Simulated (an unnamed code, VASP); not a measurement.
# Cross-check of NaBi (P4/mmm) between VASP and the unnamed code

Wanted: the spread between two codes on one cell, functional and k mesh. The cell is taken from a series of runs on this material, whose earlier steps may have relaxed, scaled, displaced or heated it; both programs get it as it stands.

Calculated with the unnamed code; plane waves, with VASP 6.6.1 beside it; LDA.

## (1) Set-up

It takes space group P4/mmm (No. 123, tetragonal). The conventional cell has a = 3.405 Å, b = 3.405 Å, c = 4.867 Å, α = 90.00°, β = 90.00°, γ = 90.00°. Na has 4 Na at 3.41 Å and 8 Bi at 3.42 Å nearest. Nearest to Bi lie 4 Bi at 3.41 Å and 8 Na at 3.42 Å. Farther neighbours are not listed.

## (2) the unnamed code: relaxation of cell and atoms, LDA

The unnamed code runs on its default PAW (the set named soft_2) files.

The relaxed volume is the usual yardstick between codes: in a stiff, nearly cubic crystal its relative difference is about their pressure difference at one cell divided by the bulk modulus.

input.yaml reads:

```yaml
crystal:
  lattice:
    - [3.4052036, 0.0, 0.0]
    - [0.0, 3.4052036, 0.0]
    - [0.0, 0.0, 4.8671386]
  atoms:
    - { symbol: Na, position: [0.5, 0.5, 0.5] }
    - { symbol: Bi, position: [0.0, 0.0, 0.0] }
basis:
  ecutwfc: 420
  xc_grid: 2
hamiltonian:
  xc: lda
kpoints:
  mp_grid: { grid: [11, 11, 8] }
scf:
  occupations: { method: fermi_dirac, width: 0.05 }
  max_iter: 150
output:
  forces: true
  stress: true
relax:
  f_tol: 0.01
  max_steps: 60
  cell: {}
checkpoint:
  write: "../lda.run"
  compress: false
  write_wavefunctions: false
  write_every: 100000
```

Launch:

```
> dft run input.yaml --threads 1 --pin off --max-ram 2355MiB --backend cpu --events-out ev --progress --plain --runs-dir out
```

Numbers of over 12 decimals in the logs are rounded to 6 here.

The log of the run:

```text
Engine: dft, aarch64-unknown-linux-gnu
Pseudopotentials: kind: paw
Pseudopotential: Na, paw, valence charge 9, recommended cutoff 420 eV (normal), Na.paw
Pseudopotential: Bi, paw, valence charge 15, recommended cutoff 420 eV (normal), Bi.paw
Functional definition: SPW92
  exchange = slater_x
  correlation = pw_c
Crystal: 2 atoms, lattice volume = 56.436 Å³
Basis set: ecut = 420 eV, 1093 PW (Γ), exchange–correlation on 48×48×72 points (8 copies of the dense FFT grid, shifted against one another)
Bands: 16, of which v1, the nominal top of the filled ones, is band 12 counted from 1 (11 counted from 0)
Symmetry: 16 space group operations
Space group: P4/mmm (ITA 123), of the structure as read, at distance tolerance 3.8e-5 Å
k-points: 105 of 968
Non-local potential: Na, projectors of the file, l = 0: 3, l = 1: 2, l = 2: 1
Non-local potential: Bi, projectors of the file, l = 0: 2, l = 1: 2, l = 2: 2, l = 3: 2
PAW form: soft (Blöchl's): semilocal exchange-correlation on the pseudo side does not see the compensation charge
PAW frozen core: Na, regenerated for the run's functional, and the local potential with it (the file was generated under x = pbe(κ = 0.804, μ = 0.219515), c = pbe(β = 0.066725))
PAW frozen core: Bi, regenerated for the run's functional, and the local potential with it (the file was generated under x = pbe(κ = 0.804, μ = 0.219515), c = pbe(β = 0.066725))
PAW one-centre angular grid: Na, 110 points (default); XC on 64 Gauss nodes
PAW one-centre angular grid: Bi, 590 points (default); XC on 64 Gauss nodes
Initial density: superposition of atomic densities (neutral atoms: chi_scale 0, normalization atom), corrected by the library's trained network
Initial wavefunctions: pseudopotential atomic-orbital guess
Functional: x = slater, c = lda
SCF iter   1: F=—  HF=-13553.144651 eV  |F-HF|=—  |Δ(HF+E_count)|=         —  Δρ=6.59e-3  dr2=2.77e-2  ethr=1.77e-3  ⟨swp⟩=5.8  Hψ=8292  notcnv=0
preconditioner: auto → Kerker (q_TF=auto, 2.366 Å⁻¹)  [metal: Δε(μ)=0.035 eV  Ē_g=9.310 eV  σ=0.050 eV  W_gap=0.17  n_scr=14 (ndim 8)  ℏωp=12.1 eV  f_vac=0.000  D(μ)=1.04/eV (n_scr^D=2)]
SCF iter   2: F=—  HF=-13553.135220 eV  |F-HF|=—  |Δ(HF+E_count)|=   9.43e-3  Δρ=3.24e-3  dr2=1.12e-2  ethr=1.15e-4  ⟨swp⟩=2.2  Hψ=3014  notcnv=0  defer=3
SCF iter   3: F=—  HF=-13553.131825 eV  |F-HF|=—  |Δ(HF+E_count)|=   3.40e-3  Δρ=8.97e-4  dr2=1.68e-3  ethr=4.67e-5  ⟨swp⟩=2.0  Hψ=1895  notcnv=0  defer=3
SCF iter   4: F=—  HF=-13553.131328 eV  |F-HF|=—  |Δ(HF+E_count)|=   4.97e-4  Δρ=3.29e-4  dr2=1.81e-4  ethr=6.98e-6  ⟨swp⟩=2.0  Hψ=1888  notcnv=0  defer=3
SCF iter   5: F=—  HF=-13553.131282 eV  |F-HF|=—  |Δ(HF+E_count)|=   4.68e-5  Δρ=1.39e-4  dr2=2.48e-5  ethr=7.55e-7  ⟨swp⟩=1.4  Hψ=1734  notcnv=0  defer=3
SCF iter   6: F=—  HF=-13553.131274 eV  |F-HF|=—  |Δ(HF+E_count)|=   7.31e-6  Δρ=3.37e-5  dr2=8.79e-7  ethr=1.03e-7  ⟨swp⟩=1.9  Hψ=1852  notcnv=0  defer=4
SCF iter   7: F=-13553.131274 eV  HF=-13553.131274 eV  |F-HF|=3.24e-8  |Δ(HF+E_count)|=   1.32e-8  Δρ=9.73e-6  dr2=7.37e-8  ethr=4.17e-10  ⟨swp⟩=3.9  Hψ=7298  notcnv=0
SCF 1 converged in 7 iterations: F = -13553.131274 eV  dr2 = 7.37e-8
  greatest PAW one-centre occupation: 0.999 electrons in one spin orbital (limit 2), on the Na atom at site 0 (counted from 0), in its partial waves of l = 0
relax step   1: F+E_penalty+E_count = -13553.13127423 eV  Δ(F+E_penalty+E_count) = +0.000e0 eV  max|allowed force component| = 2.226e-29 eV/Å  Δτ_max = 0.0000 Å  P = -1.801 GPa  Ω = 56.436 Å³  (7 SCF iters, dr2 threshold 1.00e-7 eV, accepted)
[...]
relax step   2: F+E_penalty+E_count = -13553.14868959 eV  Δ(F+E_penalty+E_count) = -1.742e-2 eV  max|allowed force component| = 6.385e-30 eV/Å  Δτ_max = 0.0000 Å  P = -0.425 GPa  Ω = 54.012 Å³  energy of the carried Pulay correction = +2.125e-4 eV  (6 SCF iters, dr2 threshold 2.00e-7 eV, accepted)
[...]
relax step   3: F+E_penalty+E_count = -13553.15025799 eV  Δ(F+E_penalty+E_count) = -1.568e-3 eV  max|allowed force component| = 3.698e-32 eV/Å  Δτ_max = 0.0000 Å  P = +0.040 GPa  Ω = 53.211 Å³  energy of the carried Pulay correction = +2.829e-4 eV  (5 SCF iters, dr2 threshold 2.00e-7 eV, accepted)
[...]
relax step   4: F+E_penalty+E_count = -13553.15029035 eV  Δ(F+E_penalty+E_count) = -3.236e-5 eV  max|allowed force component| = 9.269e-30 eV/Å  Δτ_max = 0.0000 Å  P = +0.002 GPa  Ω = 53.246 Å³  energy of the carried Pulay correction = +2.793e-4 eV  (4 SCF iters, dr2 threshold 1.74e-8 eV, accepted)
[...]
relax step   5: F+E_penalty+E_count = -13553.14998878 eV  Δ(F+E_penalty+E_count) = +3.016e-4 eV  max|allowed force component| = 9.861e-32 eV/Å  Δτ_max = 0.0000 Å  P = +0.004 GPa  Ω = 53.246 Å³  stress off target by 7.69e-3 GPa  SCF on the basis re-selected at this cell (its energy is not comparable with the rows above)  (6 SCF iters)
basis re-selected at this cell: Δ(F+E_penalty+E_count) = +3.016e-4 eV, ΔP = +0.002 GPa vs the last step (what re-selecting the basis moved, of the pressure what is left beyond the Pulay correction that the steps carried, after the strain that the cell walked since its last selection, with what the two solves' SCF thresholds leave and, on support functions, any second-order correction that the steps lacked; it is no measure of the basis error at this ecutwfc). The dense FFT grid was sized anew with the basis: this SCF ran on 24×24×32 points, the steps before it on 24×24×36, so part of this shift can come from that change (see relax.cell in the input reference). [rest of the remark cut]
SCF converged after 6 iterations
Free energy (F): -13553.149989 eV
Harris-Foulkes:  -13553.149989 eV  (|F-HF|=3.64e-12)
Internal energy: -13553.142064 eV  (E = F + TS)
E sigma→0 (E₀):  -13553.146026 eV
Entropy (-TS):   -0.007925 eV (-3.962 meV/atom)
Fermi energy:    8.060518 eV
--- Per-component energies (eV) ---
  E_band       = -309.035716
  E_kinetic    = 425.592600
  E_local      = -2718.864364  (includes V_loc(G=0)·N_el)
  E_nonlocal   = 679.293606
  E_hartree    = 914.612444
  E_xc         = -189.114280
  E_vxc        = -194.951452  (∫ρ·V_xc dr)
  E_paw        = -10597.565519  (= ΣΔE_a)
  E_vpaw       = -329.330418  (= ΣTr[D̂ρ^β])
  E_aug_tail   = -0.000532  (compensation charges beyond the density's cutoff)
  E_ewald      = -2067.232025
  E_core_change = 0.136005  (= ΣΔE_core)
  E_smearing   = -0.007925  (= −TS)
  E_closure    = 0.000000  (closes the sum)
  Σ components = -13553.149989   (vs F -13553.149989, Δ=0.00e0)
--- Forces (eV/Å), atoms counted from 1 ---
  atom   1  Na     0.00000000     0.00000000     0.00000000
  atom   2  Bi    -0.00000000     0.00000000     0.00000000
  max |Σ_I F_I| component: 1.97e-31 eV/Å
--- Stress (GPa, compression-positive) ---
        0.007692       0.000000       0.000000
        0.000000       0.007692       0.000000
        0.000000       0.000000      -0.003513
  P = ⅓ Tr σ = 0.0040 GPa (0.040 kbar)
--- Relaxed structure (4 steps of the walk, 4 accepted, 1 SCFs on fresh bases) ---
  F+E_penalty+E_count = -13553.14998878 eV   max|allowed force component| = 9.861e-32 eV/Å   (the final SCF, on the basis selected at the relaxed cell)
  cell:  # Å, volume = 53.2456 Å³
    - [3.348771, 0, 0.0]
    - [0, 3.348771, 0.0]
    - [0.0, 0.0, 4.748024]
  atoms:
    - { symbol: Na, position: [0.5, 0.5, 0.5] }
    - { symbol: Bi, position: [0, 0, 0.0] }
```

Wall time 17 s (1 thread of Arm Neoverse V2, shared host); peak memory 0.37 GiB.

The column dr2 measures how far the density is from self-consistency, as an energy; F and HF (Harris–Foulkes) agree once it is small.

## (3) VASP: relaxation of cell and atoms, LDA

The same cell, functional (in two slightly different forms), mesh and smearing now go to VASP, with its own data sets.

Lines of VASP's logs that name or quote its potential files are left out.

INCAR reads:

```
SYSTEM = NaBi
PREC     = Accurate       ! precision mode
ENCUT    = 600            ! plane-wave cutoff, eV
EDIFF    = 1E-7           ! SCF threshold, eV
ISMEAR   = -1             ! smearing method
SIGMA    = 0.05           ! smearing width, eV
LREAL    = .FALSE.        ! projectors in reciprocal space
LASPH    = .TRUE.         ! aspherical terms in the spheres
NELM     = 100            ! most SCF steps
ALGO     = Normal         ! electronic algorithm
ISIF     = 3              ! what is computed and relaxed
LWAVE    = .FALSE.        ! write WAVECAR
LCHARG   = .FALSE.        ! write CHGCAR
GGA      = CA             ! functional
IBRION   = 2              ! ionic algorithm
NSW      = 80             ! ionic steps
EDIFFG   = -0.01          ! ionic threshold
```

POSCAR reads:

```
NaBi
1.0
    3.4052036000      0.0000000000      0.0000000000
    0.0000000000      3.4052036000      0.0000000000
    0.0000000000      0.0000000000      4.8671386000
Na Bi
1 1
Direct
    0.5000000000      0.5000000000      0.5000000000
    0.0000000000      0.0000000000      0.0000000000
```

KPOINTS reads:

```
regular mesh
0
G
  11 11 8
  0 0 0
```

PAW data sets: Na_pv and Bi_d (LDA family, release 64).

Launch:

```
> mpirun -np 1 vasp_std > vasp.out
```

The log of the run:

```text
[banner, memory and clock lines left out]
POSCAR found type information on POSCAR NaBi
 POSCAR found :  2 types and       2 ions
 LDA part: xc-table for (Slater(with rela. corr.)+CA(PZ))
 , standard interpolation
 POSCAR, INCAR and KPOINTS ok, starting setup
 FFT: planning ... GRIDC
 FFT: planning ... GRID_SOFT
 FFT: planning ... GRID
 WAVECAR not read
 entering main loop
N       E                     dE             d eps       ncg     rms          rms(c)
DAV:   1     0.189553807363E+03    0.18955E+03   -0.13146E+04  3150   0.187E+03
DAV:   2     0.470527689798E+01   -0.18485E+03   -0.18348E+03  3192   0.425E+02
DAV:   3    -0.647013182707E+01   -0.11175E+02   -0.11124E+02  4088   0.123E+02
DAV:   4    -0.671366888386E+01   -0.24354E+00   -0.24347E+00  3591   0.199E+01
DAV:   5    -0.672515799156E+01   -0.11489E-01   -0.11489E-01  4629   0.363E+00    0.966E-01
DAV:   6    -0.669602189552E+01    0.29136E-01   -0.22648E-02  4122   0.207E+00    0.546E-01
DAV:   7    -0.668158043345E+01    0.14441E-01   -0.30431E-02  3794   0.203E+00    0.133E-01
DAV:   8    -0.668148474453E+01    0.95689E-04   -0.24270E-03  3759   0.720E-01    0.255E-02
DAV:   9    -0.668146153199E+01    0.23213E-04   -0.15773E-04  4076   0.196E-01    0.977E-03
DAV:  10    -0.668146036744E+01    0.11646E-05   -0.10538E-05  4511   0.376E-02    0.216E-03
DAV:  11    -0.668146038709E+01   -0.19650E-07   -0.48715E-07  3976   0.743E-03
   1 F= -.66814604E+01 E0= -.66772399E+01  d E =-.668146E+01
[...]
2 F= -.66981607E+01 E0= -.66940960E+01  d E =-.167003E-01
[...]
3 F= -.66986455E+01 E0= -.66946084E+01  d E =-.171851E-01
[...]
4 F= -.66986469E+01 E0= -.66946133E+01  d E =-.171865E-01
[...]
5 F= -.66990380E+01 E0= -.66950562E+01  d E =-.391122E-03
       N       E                     dE             d eps       ncg     rms          rms(c)
DAV:   1    -0.670251043151E+01   -0.34724E-02   -0.11188E-01  3408   0.351E+00    0.273E-01
DAV:   2    -0.670010195406E+01    0.24085E-02   -0.43936E-03  3804   0.824E-01    0.159E-01
DAV:   3    -0.669922036772E+01    0.88159E-03   -0.25334E-03  4113   0.494E-01    0.330E-02
DAV:   4    -0.669921712559E+01    0.32421E-05   -0.30178E-04  3521   0.177E-01    0.129E-02
DAV:   5    -0.669921437656E+01    0.27490E-05   -0.12566E-05  4975   0.400E-02    0.288E-03
DAV:   6    -0.669921415961E+01    0.21695E-06   -0.12321E-06  3829   0.111E-02    0.761E-04
DAV:   7    -0.669921415210E+01    0.75115E-08   -0.80121E-08  2157   0.279E-03
   6 F= -.66992142E+01 E0= -.66952571E+01  d E =-.567282E-03
[... lines that VASP prints between these steps are left out, but for these:]
 ZBRENT: extrapolating
 ZBRENT: bracketing found
 ZBRENT: accuracy reached
 reached required accuracy - stopping structural energy minimisation
```

OUTCAR, selected parts (step 3):

```text
 ion  position               nearest neighbor table
   1  0.500  0.500  0.500-
   2  0.000  0.000  0.000-

----------------------------------------------------------------------------------------

  volume of cell :      56.4365

  direct lattice vectors                    reciprocal lattice vectors
     3.405203600  0.000000000  0.000000000     0.293668197  0.000000000  0.000000000
     0.000000000  3.405203600  0.000000000     0.000000000  0.293668197  0.000000000
     0.000000000  0.000000000  4.867138600     0.000000000  0.000000000  0.205459528

 Following reciprocal coordinates:
            Coordinates               Weight
  0.000000  0.000000  0.000000      1.000000
  0.090909  0.000000  0.000000      4.000000
  0.181818  0.000000  0.000000      4.000000
  0.272727  0.000000  0.000000      4.000000
  0.363636  0.000000  0.000000      4.000000
  0.454545  0.000000  0.000000      4.000000
  0.090909  0.090909  0.000000      4.000000
  0.181818  0.090909  0.000000      8.000000
  0.272727  0.090909  0.000000      8.000000
  0.363636  0.090909  0.000000      8.000000
  0.454545  0.090909  0.000000      8.000000
  0.181818  0.181818  0.000000      4.000000
  0.272727  0.181818  0.000000      8.000000
  0.363636  0.181818  0.000000      8.000000
  0.454545  0.181818  0.000000      8.000000
  0.272727  0.272727  0.000000      4.000000
  0.363636  0.272727  0.000000      8.000000
  0.454545  0.272727  0.000000      8.000000
  0.363636  0.363636  0.000000      4.000000
  0.454545  0.363636  0.000000      8.000000
  0.454545  0.454545  0.000000      4.000000
  0.000000  0.000000  0.125000      2.000000
  0.090909  0.000000  0.125000      8.000000
  0.181818  0.000000  0.125000      8.000000
 [... further k-points ...]
   k-points           NKPTS =    105   k-points in BZ     NKDIM =    105   number of bands    NBANDS=     15
   number of dos      NEDOS =    301   number of ions     NIONS =      2
   total plane-waves  NPLWV =  31360
[...]
15      10.0234      0.00000

 k-point    12 :       0.1818    0.1818    0.0000
  band No.  band energies     occupation
      1     -19.4302      2.00000
      2     -19.4300      2.00000
      3     -19.4278      2.00000
      4     -17.6126      2.00000
      5     -17.5078      2.00000
      6     -17.4568      2.00000
      7     -17.4453      2.00000
      8     -17.4442      2.00000
      9      -6.4806      2.00000
     10       3.7058      2.00000
     11       4.8248      1.62866
     12       5.3228      0.00041
     13       6.6886      0.00000
     14      13.5385      0.00000
     15      13.6293      0.00000

 k-point    13 :       0.2727    0.1818    0.0000
  band No.  band energies     occupation
      1     -19.4461      2.00000
      2     -19.4284      2.00000
      3     -19.4271      2.00000
      4     -17.5715      2.00000
      5     -17.5271      2.00000
      6     -17.4645      2.00000
      7     -17.4432      2.00000
      8     -17.4329      2.00000
      9      -6.0560      2.00000
     10       3.2626      2.00000
     11       4.1564      2.00000
     12       5.5533      0.00000
     13       7.1492      0.00000
     14      12.1356      0.00000
     15      12.6993      0.00000

 k-point    14 :       0.3636    0.1818    0.0000
  band No.  band energies     occupation
      1     -19.4617      2.00000
      2     -19.4269      2.00000
      3     -19.4255      2.00000
      4     -17.5454      2.00000
      5     -17.5441      2.00000
      6     -17.4824      2.00000
      7     -17.4419      2.00000
      8     -17.3998      2.00000
      9      -5.5655      2.00000
     10       1.7995      2.00000
     11       4.6705      1.97936
     12       6.0891      0.00000
     13       7.8130      0.00000
     14      10.8676      0.00000
     15      11.3805      0.00000

 [... further k-points ...]

------------------------ aborting loop because EDIFF is reached ----------------------------------------

  FORCE on cell =-STRESS in cart. coord.  units (eV):
  Direction    XX          YY          ZZ          XY          YZ          ZX
  --------------------------------------------------------------------------------------
  augment   177.98602   177.98602   176.71669    -0.00000     0.00000     0.00000
  -------------------------------------------------------------------------------------
  Total        0.0111713      0.0111713     -0.0008610      0.0000000     -0.0000000     -0.0000000
  in kB        0.3356706      0.3356706     -0.0258708      0.0000000     -0.0000000     -0.0000000
  external PRESSURE =       0.2151568 kB  Pullay stress =       0.0000000 kB

 VOLUME and BASIS-vectors are now :
 -----------------------------------------------------------------------------
  energy-cutoff  :      600.00
  volume of cell :       53.32
      direct lattice vectors                 reciprocal lattice vectors
     3.350280087  0.000000000  0.000000000     0.298482507 -0.000000000  0.000000000
     0.000000000  3.350280087  0.000000000    -0.000000000  0.298482507  0.000000000
    -0.000000000 -0.000000000  4.750474356    -0.000000000 -0.000000000  0.210505294

 POSITION                                       TOTAL-FORCE (eV/Angst)
 -----------------------------------------------------------------------------------
      1.67514      1.67514      2.37524        -0.000000     -0.000000      0.000000
     -0.00000     -0.00000      4.75047         0.000000      0.000000      0.000000
 -----------------------------------------------------------------------------------
    total drift:                               -0.000000      0.000000      0.000000

  FREE ENERGIE OF THE ION-ELECTRON SYSTEM (eV)
  ---------------------------------------------------
  free  energy   TOTEN  =        -6.6992141521 eV

  energy  without entropy=       -6.6913000119  energy(sigma->0) =       -6.69525708

 reached required accuracy - stopping structural energy minimisation

[... 10 further parts left out ...]
```

## (4) Side by side

Known differences besides the potentials themselves: the two LDA forms differ slightly; the data sets hold 24 valence electrons in the unnamed code (on its default PAW (the set named soft_2) files) and 22 in VASP; the cutoff is 420 eV in the unnamed code and 600 eV in VASP; VASP's log shows a relativistic correction to its local exchange, the unnamed code's none; the unnamed code adds a Pulay correction to the stress that steers its cell, VASP none. Total energies have different zeros and are not compared.

The two programs side by side:

```csv
quantity,unnamed code,VASP,difference
volume (Å³),53.25,53.32,-0.14 %
"edge a after relaxation, in the typed setting (Å)",3.349,3.350,-0.04 %
"edge c after relaxation, in the typed setting (Å)",4.748,4.750,-0.05 %
```

## (5) Summary of results

```json
{
 "difference in volume (relaxation of cell and atoms, LDA)": "-0.14 %"
}
```

**Reading.** The difference in volume is -0.14 % (relaxation of cell and atoms, LDA), within the 1.2 % picked in this series as the mark of a large difference, as far as the stopping tolerances let one tell. The data sets hold unlike numbers of valence electrons (24 in the unnamed code and 22 in VASP), so part of the differences may come from the potentials. Such differences can come from data sets, numerical settings and the points named under the comparisons, not from the functional's error against experiment.

[Lines on the potential files, build, host, timing and source positions are cut from VASP's logs without a mark.]

[Logs are printed without paths, hosts, clocks, repeated set-up lines and the standing remarks that a program may print on its own settings, such as how far it seeks lower states.]

[Hosts, paths, dates, database ids (printed as entryN), source tags and the programs' standing remarks are cut or masked in the printed files.]

[VASP runs that did not converge can be left out without a line of their own.]
